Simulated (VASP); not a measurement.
# ScPd (Pm-3m) in VASP: notebook, part 3 of 3

VASP 6.6.1. The steps go on from the part before.

## (6) Electric field gradients, PBEsol (18.05 Å³/atom)

INCAR

```
PREC = Accurate
ENCUT = 400
EDIFF = 1E-8
ISMEAR = -1
SIGMA = 0.05
LREAL = False
LASPH = True
NELM = 120
ALGO = Normal
ISIF = 2
LWAVE = False
LCHARG = False
GGA = PS
LEFG = True
NBANDS = 18
GGA_COMPAT = False
```

KPOINTS

```
Automatic mesh
0
Gamma
  12 12 12
```

POSCAR

```
ScPd
1.0
    3.3047423555      0.0000000000      0.0000000000
    0.0000000000      3.3047423555      0.0000000000
    0.0000000000      0.0000000000      3.3047423555
Sc Pd
1 1
Direct
    0.5000000000      0.5000000000      0.5000000000
    0.0000000000      0.0000000000      0.0000000000
```

Potentials or basis: VASP PAW PBE potentials, release 64 (Sc_sv, Pd).

The run is started by

```sh
cat potpaw_PBE.64/Sc_sv/POTCAR potpaw_PBE.64/Pd/POTCAR > POTCAR
mpirun -np 1 vasp_std > vasp.out
```

OUTCAR:

```text
PREC = Accurate
   ENCUT = 400
   EDIFF = 1E-8
   ISMEAR = -1
   LREAL = False
   LASPH = True
   NELM = 120
   ISIF = 2
   GGA = PS

 ion  position               nearest neighbor table
   1  0.500  0.500  0.500-   2 2.86   2 2.86   2 2.86   2 2.86   2 2.86   2 2.86   2 2.86   2 2.86

   2  0.000  0.000  0.000-   1 2.86   1 2.86   1 2.86   1 2.86   1 2.86   1 2.86   1 2.86   1 2.86

  LATTYP: Found a simple cubic cell.
 ALAT       =     3.3047423555

  Lattice vectors:

 A1 = (   3.3047423555,   0.0000000000,   0.0000000000)
 A2 = (   0.0000000000,   3.3047423555,   0.0000000000)
 A3 = (   0.0000000000,   0.0000000000,   3.3047423555)

Analysis of symmetry for initial positions (statically):
=====================================================================
 Subroutine PRICEL returns:
 Original cell was already a primitive cell.

 Routine SETGRP: Setting up the symmetry group for a
 simple cubic supercell.

 Subroutine GETGRP returns: Found 48 space group operations
 (whereof 48 operations were pure point group operations)
 out of a pool of 48 trial point group operations.

The static configuration has the point symmetry O_h .

Analysis of symmetry for dynamics (positions and initial velocities):
=====================================================================
 Subroutine PRICEL returns:
 Original cell was already a primitive cell.

 Routine SETGRP: Setting up the symmetry group for a
 simple cubic supercell.

 Subroutine GETGRP returns: Found 48 space group operations
 (whereof 48 operations were pure point group operations)
[... 151 lines left out ...]

 val. band max:        7.0551653941   @ k =   0.5000   0.5000   0.1667
 cond. band min:       7.0941545187   @ k =   0.5000   0.4167   0.2500
 fundamental gap:      0.0389891246
 Fermi energy:         7.0768604787

 k-point     1 :       0.0000    0.0000    0.0000
  band No.  band energies     occupation
      1     -42.6066      2.00000
      2     -21.2239      2.00000
      3     -21.2239      2.00000
      4     -21.2239      2.00000
      5       0.3625      2.00000
      6       2.5016      2.00000
[... 481 lines left out ...]
      5       2.5398      2.00000
      6       2.7277      2.00000
[... 10 lines left out ...]
     17      14.8838      0.00000
     18      16.6504      0.00000

 [... further k-points ...]
[... 5 lines left out ...]
  --------------------------------------------------------------------------------------
  -------------------------------------------------------------------------------------
  Total       -0.8862900     -0.8862900     -0.8862900      0.0000000      0.0000000     -0.0000000
  in kB      -39.3435578    -39.3435578    -39.3435578      0.0000000      0.0000000     -0.0000000
  external PRESSURE =     -39.3435578 kB  Pullay stress =       0.0000000 kB

 VOLUME and BASIS-vectors are now :
 -----------------------------------------------------------------------------
  energy-cutoff  :      400.00
  volume of cell :       36.09
      direct lattice vectors                 reciprocal lattice vectors
     3.304742356  0.000000000  0.000000000     0.302595450  0.000000000  0.000000000
     0.000000000  3.304742356  0.000000000     0.000000000  0.302595450  0.000000000
     0.000000000  0.000000000  3.304742356     0.000000000  0.000000000  0.302595450

 POSITION                                       TOTAL-FORCE (eV/Angst)
 -----------------------------------------------------------------------------------
      1.65237      1.65237      1.65237         0.000000      0.000000      0.000000
      0.00000      0.00000      0.00000         0.000000      0.000000      0.000000
 -----------------------------------------------------------------------------------
    total drift:                                0.000000      0.000000     -0.000000

  FREE ENERGIE OF THE ION-ELECTRON SYSTEM (eV)
  ---------------------------------------------------
  free  energy   TOTEN  =       -14.3381340540 eV

  energy  without entropy=      -14.3262991595  energy(sigma->0) =      -14.33221661

 Electric field gradients (V/A^2)
---------------------------------------------------------------------
 ion       V_xx      V_yy      V_zz      V_xy      V_xz      V_yz
---------------------------------------------------------------------
   1       0.000    -0.000     0.000    -0.000     0.000    -0.000
   2      -0.000    -0.000     0.000     0.000     0.000    -0.000
---------------------------------------------------------------------

 Electric field gradients after diagonalization (V/A^2)
 (convention: |V_zz| > |V_xx| > |V_yy|)
----------------------------------------------------------------------
 ion       V_xx      V_yy      V_zz     asymmetry (V_yy - V_xx)/ V_zz
----------------------------------------------------------------------
   1      -0.000     0.000     0.000       0.826
   2      -0.000     0.000    -0.000      -1.208
----------------------------------------------------------------------

           NMR quadrupolar parameters

 Cq : quadrupolar parameter    Cq=e*Q*V_zz/h
 eta: asymmetry parameters     (V_yy - V_xx)/ V_zz
 Q  : nuclear electric quadrupole moment in mb (millibarn)
----------------------------------------------------------------------
 ion       Cq(MHz)       eta       Q (mb)
----------------------------------------------------------------------
   1       0.000       0.826       1.000
   2      -0.000      -1.208       1.000
----------------------------------------------------------------------
```

OSZICAR:

```text
N       E                     dE             d eps       ncg     rms          rms(c)
DAV:   1     0.164548378357E+03    0.16455E+03   -0.87948E+03  3152   0.961E+02
DAV:   2    -0.915597000479E+01   -0.17370E+03   -0.16799E+03  3072   0.336E+02
DAV:   3    -0.157312056889E+02   -0.65752E+01   -0.63621E+01  3870   0.739E+01
DAV:   4    -0.158725502433E+02   -0.14134E+00   -0.14100E+00  4188   0.103E+01
DAV:   5    -0.158767470072E+02   -0.41968E-02   -0.41966E-02  3790   0.157E+00    0.834E+00
DAV:   6    -0.145466414968E+02    0.13301E+01   -0.21528E+00  4092   0.190E+01    0.329E+00
DAV:   7    -0.143730076964E+02    0.17363E+00   -0.80968E-01  3976   0.767E+00    0.117E+00
DAV:   8    -0.143442041590E+02    0.28804E-01   -0.11008E-01  4624   0.314E+00    0.596E-01
DAV:   9    -0.143397164885E+02    0.44877E-02   -0.29818E-02  3758   0.251E+00    0.289E-01
DAV:  10    -0.143382584919E+02    0.14580E-02   -0.93764E-03  3968   0.123E+00    0.706E-02
DAV:  11    -0.143381389542E+02    0.11954E-03   -0.72002E-04  4496   0.332E-01    0.204E-02
DAV:  12    -0.143381341442E+02    0.48100E-05   -0.25572E-05  4622   0.554E-02    0.376E-03
DAV:  13    -0.143381341064E+02    0.37809E-07   -0.41101E-07  3810   0.528E-03    0.122E-03
DAV:  14    -0.143381340671E+02    0.39327E-07   -0.11250E-07  4562   0.412E-03    0.177E-04
DAV:  15    -0.143381340523E+02    0.14794E-07   -0.53936E-09  1686   0.101E-03    0.135E-04
DAV:  16    -0.143381340540E+02   -0.17462E-08   -0.14461E-09  1654   0.562E-04
   1 F= -.14338134E+02 E0= -.14332217E+02  d E =-.118349E-01
```

stdout:

```text
POSCAR found type information on POSCAR ScPd
 POSCAR found :  2 types and       2 ions
 scaLAPACK will be used
 -----------------------------------------------------------------------------
|                                                                             |
|                                                                             |
|     You enforced a specific xc type in the INCAR file but a different       |
|     I HOPE YOU KNOW WHAT YOU ARE DOING!                                     |
|                                                                             |
 -----------------------------------------------------------------------------

 LDA part: xc-table for (Slater+PW92), standard interpolation
 POSCAR, INCAR and KPOINTS ok, starting setup
 FFT: planning ... GRIDC
 FFT: planning ... GRID_SOFT
 FFT: planning ... GRID
 WAVECAR not read
 entering main loop
ion   1

ion   2
```

It used 70 s of CPU time on 1 thread of AMD EPYC 7R13 Processor (Zen 3) (shared host).

Results:

- Free energy: -14.3381 eV
- Pressure: -3.9 GPa
- Band gap on the k mesh: zero (an odd number of electrons leaves a band half filled)
- Largest electric field gradient by atom: zero within the noise of the run

Caveat: the cell differs from its parent crystal (volume scaled by 1.02); the PAW data sets were made with another functional, which shifts forces and pressure a little.

## (7) The runs side by side

| cell | gap on the mesh (eV) | pressure (GPa) |
| --- | --- | --- |
| a = 3.283 Å, 2 atoms | none | -1.7 |
| a = 3.294 Å, 2 atoms | none | -2.9 |
| a = 3.305 Å, 2 atoms | none | -3.9 |

Alike in all rows: task electric field gradients; level PBEsol; potentials or basis VASP PAW PBE potentials, release 64 (Sc_sv, Pd); no spin polarisation; k mesh 12 × 12 × 12; cutoff (eV) 400; smearing fermi-dirac 0.05 eV.

Caveats: the PAW data sets were made with another functional, which shifts forces and pressure a little.

Absolute energies hang on the potentials; compare differences alone.
